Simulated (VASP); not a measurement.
# SrGaSn (P6_3/mmc) in VASP: single point with r2SCAN

Aim: the single point of SrGaSn with r2SCAN.

Program: VASP 6.6.1. These are calculated values, not measurements. Logs are shortened: lines on timing, memory, paths and dates and some standing lists are left out, and cuts for length are marked.

## Step 1: The cell of the first run

The structure is hexagonal, space group P6_3/mmc (No. 194). Conventional cell: a = 4.558 Å, b = 4.558 Å, c = 18.989 Å, α = 90.00°, β = 90.00°, γ = 120.00°. Within 4.8 Å of Sr (site symmetry -3m) lie 6 Sn at 3.43 Å and 6 Ga at 4.02 Å and 8 Sr at 4.56 to 4.75 Å. Sr (site symmetry -6m2) has 6 Ga at 3.14 Å and 6 Sn at 3.66 Å within 4.1 Å. Ga (site symmetry 3m) has 3 Sn at 2.76 Å and 3 Sr at 3.14 Å and 1 Ga at 3.43 Å within 3.6 Å. Sn (site symmetry 3m) has 3 Ga at 2.76 Å and 6 Sr at 3.43 to 3.66 Å within 3.7 Å.

## Step 2: Single point, r2SCAN

Contents of POSCAR:

```
SrGaSn
1.0
    4.5578740051      0.0000000000      0.0000000000
   -2.2789370025      3.9472346756      0.0000000000
    0.0000000000      0.0000000000     18.9893445100
Sr Ga Sn
4 4 4
Direct
    0.0000000000      0.0000000000      0.0000000000
    0.0000000000      0.0000000000      0.5000000000
    0.0000000000      0.0000000000      0.2500000000
    0.0000000000      0.0000000000      0.7500000000
    0.3333333333      0.6666666667      0.1597854600
    0.6666666667      0.3333333333      0.6597854600
    0.3333333333      0.6666666667      0.3402145400
    0.6666666667      0.3333333333      0.8402145400
    0.3333333333      0.6666666667      0.6162398600
    0.6666666667      0.3333333333      0.1162398600
    0.3333333333      0.6666666667      0.8837601400
    0.6666666667      0.3333333333      0.3837601400
```

Contents of INCAR.step1:

```
SYSTEM = SrGaSn
PREC = Accurate
ENCUT = 550
ISMEAR = -1
SIGMA = 0.1
LREAL = .FALSE.
LASPH = .TRUE.
NELM = 120
NBANDS = 86
GGA = PE
ALGO = Normal
EDIFF = 1E-5
LWAVE = .TRUE.
LCHARG = .FALSE.
GGA_COMPAT = .FALSE.
KPAR = 4
```

Contents of INCAR.step2:

```
SYSTEM = SrGaSn
PREC = Accurate
ENCUT = 550
EDIFF = 1E-6
ISMEAR = -1
SIGMA = 0.1
LREAL = .FALSE.
LASPH = .TRUE.
NELM = 120
ALGO = Normal
ISIF = 2
LWAVE = .FALSE.
LCHARG = .TRUE.
METAGGA = R2SCAN
LMIXTAU = .TRUE.
LVHAR = .TRUE.
NBANDS = 86
ISTART = 1
GGA_COMPAT = .FALSE.
KPAR = 4
```

Contents of KPOINTS:

```
regular mesh
0
G
  9 9 2
  0 0 0
```

Potentials or basis: VASP PAW PBE potentials, release 64 (Sr_sv, Ga_d, Sn_d).

Command:

```console
> cat potpaw_PBE.64/Sr_sv/POTCAR potpaw_PBE.64/Ga_d/POTCAR potpaw_PBE.64/Sn_d/POTCAR > POTCAR
> cp INCAR.step1 INCAR
> mpirun -np 4 vasp_std > vasp.out
> cp INCAR.step2 INCAR
> mpirun -np 4 vasp_std > vasp.out
```

OUTCAR:

```text
SYSTEM = SrGaSn
   PREC = Accurate
   ENCUT = 550
   EDIFF = 1E-6
   ISMEAR = -1
   LREAL = .FALSE.
   LASPH = .TRUE.
   NELM = 120
   ISIF = 2
   METAGGA = R2SCAN
   ISTART = 1

 ion  position               nearest neighbor table
   1  0.000  0.000  0.000-  10 3.43  11 3.43  11 3.43  10 3.43  10 3.43  11 3.43   5 4.02   8 4.02
                             5 4.02   8 4.02   5 4.02   8 4.02   3 4.75   4 4.75
   2  0.000  0.000  0.500-   9 3.43  12 3.43   9 3.43  12 3.43  12 3.43   9 3.43   6 4.02   7 4.02
                             7 4.02   6 4.02   7 4.02   6 4.02   3 4.75   4 4.75
   3  0.000  0.000  0.250-   5 3.14   7 3.14   5 3.14   7 3.14   5 3.14   7 3.14  10 3.66  12 3.66
                            10 3.66  12 3.66  10 3.66  12 3.66   1 4.75   2 4.75
   4  0.000  0.000  0.750-   6 3.14   8 3.14   6 3.14   8 3.14   6 3.14   8 3.14   9 3.66  11 3.66
                             9 3.66  11 3.66   9 3.66  11 3.66   1 4.75   2 4.75
   5  0.333  0.667  0.160-  10 2.76  10 2.76  10 2.76   3 3.14   3 3.14   3 3.14   1 4.02   1 4.02
                             1 4.02
   6  0.667  0.333  0.660-   9 2.76   9 2.76   9 2.76   4 3.14   4 3.14   4 3.14   2 4.02   2 4.02
                             2 4.02
   7  0.333  0.667  0.340-  12 2.76  12 2.76  12 2.76   3 3.14   3 3.14   3 3.14   2 4.02   2 4.02
                             2 4.02
   8  0.667  0.333  0.840-  11 2.76  11 2.76  11 2.76   4 3.14   4 3.14   4 3.14   1 4.02   1 4.02
                             1 4.02
   9  0.333  0.667  0.616-   6 2.76   6 2.76   6 2.76   2 3.43   2 3.43   2 3.43   4 3.66   4 3.66
                             4 3.66
  10  0.667  0.333  0.116-   5 2.76   5 2.76   5 2.76   1 3.43   1 3.43   1 3.43   3 3.66   3 3.66
                             3 3.66
  11  0.333  0.667  0.884-   8 2.76   8 2.76   8 2.76   1 3.43   1 3.43   1 3.43   4 3.66   4 3.66
                             4 3.66
  12  0.667  0.333  0.384-   7 2.76   7 2.76   7 2.76   2 3.43   2 3.43   2 3.43   3 3.66   3 3.66
                             3 3.66

  LATTYP: Found a hexagonal cell.
 ALAT       =     4.5578740051
 C/A-ratio  =     4.1662723649

  Lattice vectors:

 A1 = (   4.5578740051,   0.0000000000,   0.0000000000)
 A2 = (  -2.2789370025,   3.9472346756,   0.0000000000)
 A3 = (   0.0000000000,   0.0000000000,  18.9893445100)

Analysis of symmetry for initial positions (statically):
=====================================================================
 Subroutine PRICEL returns:
 Original cell was already a primitive cell.

 Routine SETGRP: Setting up the symmetry group for a
 hexagonal supercell.

 Subroutine GETGRP returns: Found 24 space group operations
 (whereof 12 operations were pure point group operations)
 out of a pool of 24 trial point group operations.

The static configuration has the point symmetry D_3d.
 The point group associated with its full space group is D_6h.

Analysis of symmetry for dynamics (positions and initial velocities):
=====================================================================
 Subroutine PRICEL returns:
 Original cell was already a primitive cell.

 Routine SETGRP: Setting up the symmetry group for a
 hexagonal supercell.

 Subroutine GETGRP returns: Found 24 space group operations
 (whereof 12 operations were pure point group operations)
 out of a pool of 24 trial point group operations.

The dynamic configuration has the point symmetry D_3d.
 The point group associated with its full space group is D_6h.

 Subroutine INISYM returns: Found 24 space group operations
 (whereof 12 operations are pure point group operations),
 and found     1 'primitive' translations

----------------------------------------------------------------------------------------

                                     Primitive cell

  volume of cell :     341.6373

  direct lattice vectors                    reciprocal lattice vectors
     4.557874005  0.000000000  0.000000000     0.219400536  0.126670959  0.000000000
    -2.278937003  3.947234676  0.000000000     0.000000000  0.253341917  0.000000000
     0.000000000  0.000000000 18.989344510     0.000000000  0.000000000  0.052661112

  length of vectors
     4.557874005  4.557874005 18.989344510     0.253341917  0.253341917  0.052661112

  position of ions in fractional coordinates (direct lattice)
     0.000000000  0.000000000  0.000000000
     0.000000000  0.000000000  0.500000000
     0.000000000  0.000000000  0.250000000
     0.000000000  0.000000000  0.750000000
     0.333333333  0.666666667  0.159785460
     0.666666667  0.333333333  0.659785460
     0.333333333  0.666666667  0.340214540
     0.666666667  0.333333333  0.840214540
[... 34 lines left out ...]

  Length of vectors
     0.028149102  0.028149102  0.026330556

  Shift w.r.t. Gamma in fractional coordinates (k-lattice)
     0.000000000  0.000000000  0.000000000

 Subroutine IBZKPT returns following result:
 ===========================================

 Found     24 irreducible k-points:

 Following reciprocal coordinates:
            Coordinates               Weight
  0.000000  0.000000  0.000000      1.000000
  0.111111  0.000000  0.000000      6.000000
  0.222222  0.000000  0.000000      6.000000
  0.333333  0.000000  0.000000      6.000000
  0.444444  0.000000  0.000000      6.000000
  0.111111  0.111111  0.000000      6.000000
[... 16 lines left out ...]
  0.333333  0.222222  0.500000     12.000000
  0.333333  0.333333  0.500000      2.000000
   k-points           NKPTS =     24   k-points in BZ     NKDIM =     24   number of bands    NBANDS=     86
   number of dos      NEDOS =    301   number of ions     NIONS =     12
   total plane-waves  NPLWV = 194400
   dimension x,y,z NGX =    36 NGY =   36 NGZ =  150
   dimension x,y,z NGXF=    72 NGYF=   72 NGZF=  300
   ions per type =               4   4   4
   NGX,Y,Z   is equivalent  to a cutoff of  13.13, 13.13, 13.13 a.u.
   NGXF,Y,Z  is equivalent  to a cutoff of  26.26, 26.26, 26.26 a.u.
 SYSTEM =  SrGaSn
   PREC   = accura    normal or accurate (medium, high low for compatibility)
   ISTART =      1    job   : 0-new  1-cont  2-samecut
   ICHARG =      0    charge: 1-file 2-atom 10-const
   ISPIN  =      1    spin polarized calculation?
   LNONCOLLINEAR =      F non collinear calculations
   LSORBIT =      F    spin-orbit coupling
   LASPH  =      T    aspherical Exc in radial PAW
   ENCUT  =  550.0 eV  40.42 Ry    6.36 a.u.   8.72  8.72 36.31*2*pi/ulx,y,z
   NELM   =    120;   NELMIN=  2; NELMDL=  0     # of ELM steps
   EDIFF  = 0.1E-05   stopping-criterion for ELM
   LREAL  =      F    real-space projection
   EDIFFG = 0.1E-04   stopping-criterion for IOM
   NSW    =      0    number of steps for IOM
   IBRION =     -1    ionic relax: 0-MD 1-quasi-New 2-CG
   NFREE  =      0    steps in history (QN), initial steepest desc. (CG)
   ISIF   =      2    stress and relaxation
   ISYM   =      2    0-nonsym 1-usesym 2-fastsym
   POTIM  = 0.5000    time-step for ionic-motion
   TEBEG  =    0.0;   TEEND  =   0.0 temperature during run
   PSTRESS=    0.0 pullay stress
   NELECT =     148.0000    total number of electrons
   NUPDOWN=      -1.0000    fix difference up-down
   EMIN   =  10.00;   EMAX   =-10.00  energy-range for DOS
   EFERMI =   0.00;   METHOD = LEGACY
   ISMEAR =    -1;   SIGMA  =   0.10  broadening in eV -4-tet -1-fermi 0-gaus
   EFERMI_NEDOS =   21; number of points for ismear=-14 and -15
   IALGO  =     38    algorithm
   IMIX   =      4    mixing-type and parameters
     AMIX     =   0.40;   BMIX     =  1.00
     AMIX_MAG =   1.60;   BMIX_MAG =  1.00
  volume/ion in A,a.u.               =      28.47       192.12
  Fermi-wavevector in a.u.,A,eV,Ry     =   1.238721  2.340844 20.877199  1.534431
  Thomas-Fermi vector in A             =   2.373235
   LORBIT       =      0    0 simple, 1 ext, 2 COOP (PROOUT), +10 PAW based schemes
   METAGGA = R2SCAN    functional components
   LHFCALC =     F    Hartree Fock is set to
   AEXX    =    0.0000 exact exchange contribution
   IVDW    =     0    specifies the selected vdW correction
   LEPSILON=     F    determine dielectric tensor
   LRPA    =     F    only Hartree local field effects (RPA)
 non-spin polarized calculation
  energy-cutoff  :      550.00
  volume of cell :      341.64
 maximum number of plane-waves:     10032
 NGX is ok and might be reduce to    36
   NGX = 17   NGY = 17   NGZ = 73

 number of electron     147.9999980 magnetization

 Free energy of the ion-electron system (eV)
  ---------------------------------------------------
  ext. energy  EPLUGINS =         0.00000000
  ---------------------------------------------------
  free energy    TOTEN  =      -212.84037166 eV

  energy without entropy =     -212.76372383  energy(sigma->0) =     -212.80204775

 E-fermi :   4.9497     XC(G=0): -10.1730

 val. band max:        4.9433605466   @ k =   0.1111   0.1111   0.0000
 cond. band min:       5.0058899408   @ k =   0.0000   0.0000   0.0000
 fundamental gap:      0.0625293942
 Fermi energy:         4.9497143476

 k-point     1 :       0.0000    0.0000    0.0000
  band No.  band energies     occupation
      1     -32.6267      2.00000
      2     -32.6267      2.00000
      3     -32.0357      2.00000
      4     -32.0357      2.00000
      5     -16.9776      2.00000
      6     -16.9776      2.00000
[... 2125 lines left out ...]
     85       8.7341      0.00000
     86       8.7656      0.00000

------------------------ aborting loop because EDIFF is reached ----------------------------------------

  FORCE on cell =-STRESS in cart. coord.  units (eV):
  Direction    XX          YY          ZZ          XY          YZ          ZX
  --------------------------------------------------------------------------------------
  -------------------------------------------------------------------------------------
  Total        0.0250630      0.0250630      0.0728033      0.0000000      0.0000000      0.0000000
  in kB        0.1175379      0.1175379      0.3414259      0.0000000      0.0000000      0.0000000
  external PRESSURE =       0.1921672 kB  Pullay stress =       0.0000000 kB

 VOLUME and BASIS-vectors are now :
 -----------------------------------------------------------------------------
  energy-cutoff  :      550.00
  volume of cell :      341.64
      direct lattice vectors                 reciprocal lattice vectors
     4.557874005  0.000000000  0.000000000     0.219400536  0.126670959  0.000000000
    -2.278937003  3.947234676  0.000000000     0.000000000  0.253341917  0.000000000
     0.000000000  0.000000000 18.989344510     0.000000000  0.000000000  0.052661112

 POSITION                                       TOTAL-FORCE (eV/Angst)
 -----------------------------------------------------------------------------------
      0.00000      0.00000      0.00000        -0.000000      0.000000      0.000000
      0.00000      0.00000      9.49467        -0.000000      0.000000      0.000000
      0.00000      0.00000      4.74734        -0.000000      0.000000      0.000000
      0.00000      0.00000     14.24201        -0.000000      0.000000      0.000000
     -0.00000      2.63149      3.03422        -0.000000      0.000000     -0.018959
      2.27894      1.31574     12.52889         0.000000     -0.000000     -0.018959
     -0.00000      2.63149      6.46045        -0.000000      0.000000      0.018959
      2.27894      1.31574     15.95512         0.000000      0.000000      0.018959
     -0.00000      2.63149     11.70199        -0.000000     -0.000000     -0.002759
      2.27894      1.31574      2.20732         0.000000     -0.000000     -0.002759
     -0.00000      2.63149     16.78203        -0.000000      0.000000      0.002759
      2.27894      1.31574      7.28735         0.000000      0.000000      0.002759
 -----------------------------------------------------------------------------------
    total drift:                                0.000000      0.000000     -0.000000

  FREE ENERGIE OF THE ION-ELECTRON SYSTEM (eV)
  ---------------------------------------------------
  free  energy   TOTEN  =      -212.8403716607 eV

  energy  without entropy=     -212.7637238294  energy(sigma->0) =     -212.80204775
```

It took 33 min on 4 MPI ranks of Intel Xeon Platinum 8259CL at 2.50GHz (Skylake/Cascade Lake), shared host; peak memory 0.92 GiB.

What came out:

```yaml
Free_energy: -212.8404 eV
Pressure: 0.0 GPa
Largest_force: 0.019 eV/Å
Band_gap_on_the_k_mesh: zero (bands 74 and 75 overlap by 0.63 eV)
```

Forces in eV/Å, atoms in the order of the input:
```
Sr   0.000  0.000  0.000
Sr   0.000  0.000  0.000
Sr   0.000  0.000  0.000
Sr   0.000  0.000  0.000
Ga   0.000  0.000 -0.019
Ga   0.000  0.000 -0.019
Ga   0.000  0.000  0.019
Ga   0.000  0.000  0.019
Sn   0.000  0.000 -0.003
Sn   0.000  0.000 -0.003
Sn   0.000  0.000  0.003
Sn   0.000  0.000  0.003
```

Caveat: the PAW data sets were made with another functional, which shifts forces and pressure a little; spin-orbit coupling is left out, which moves the levels of the heavy elements.

The gap in the log of VASP goes by the Fermi energy; the results here count the filled bands.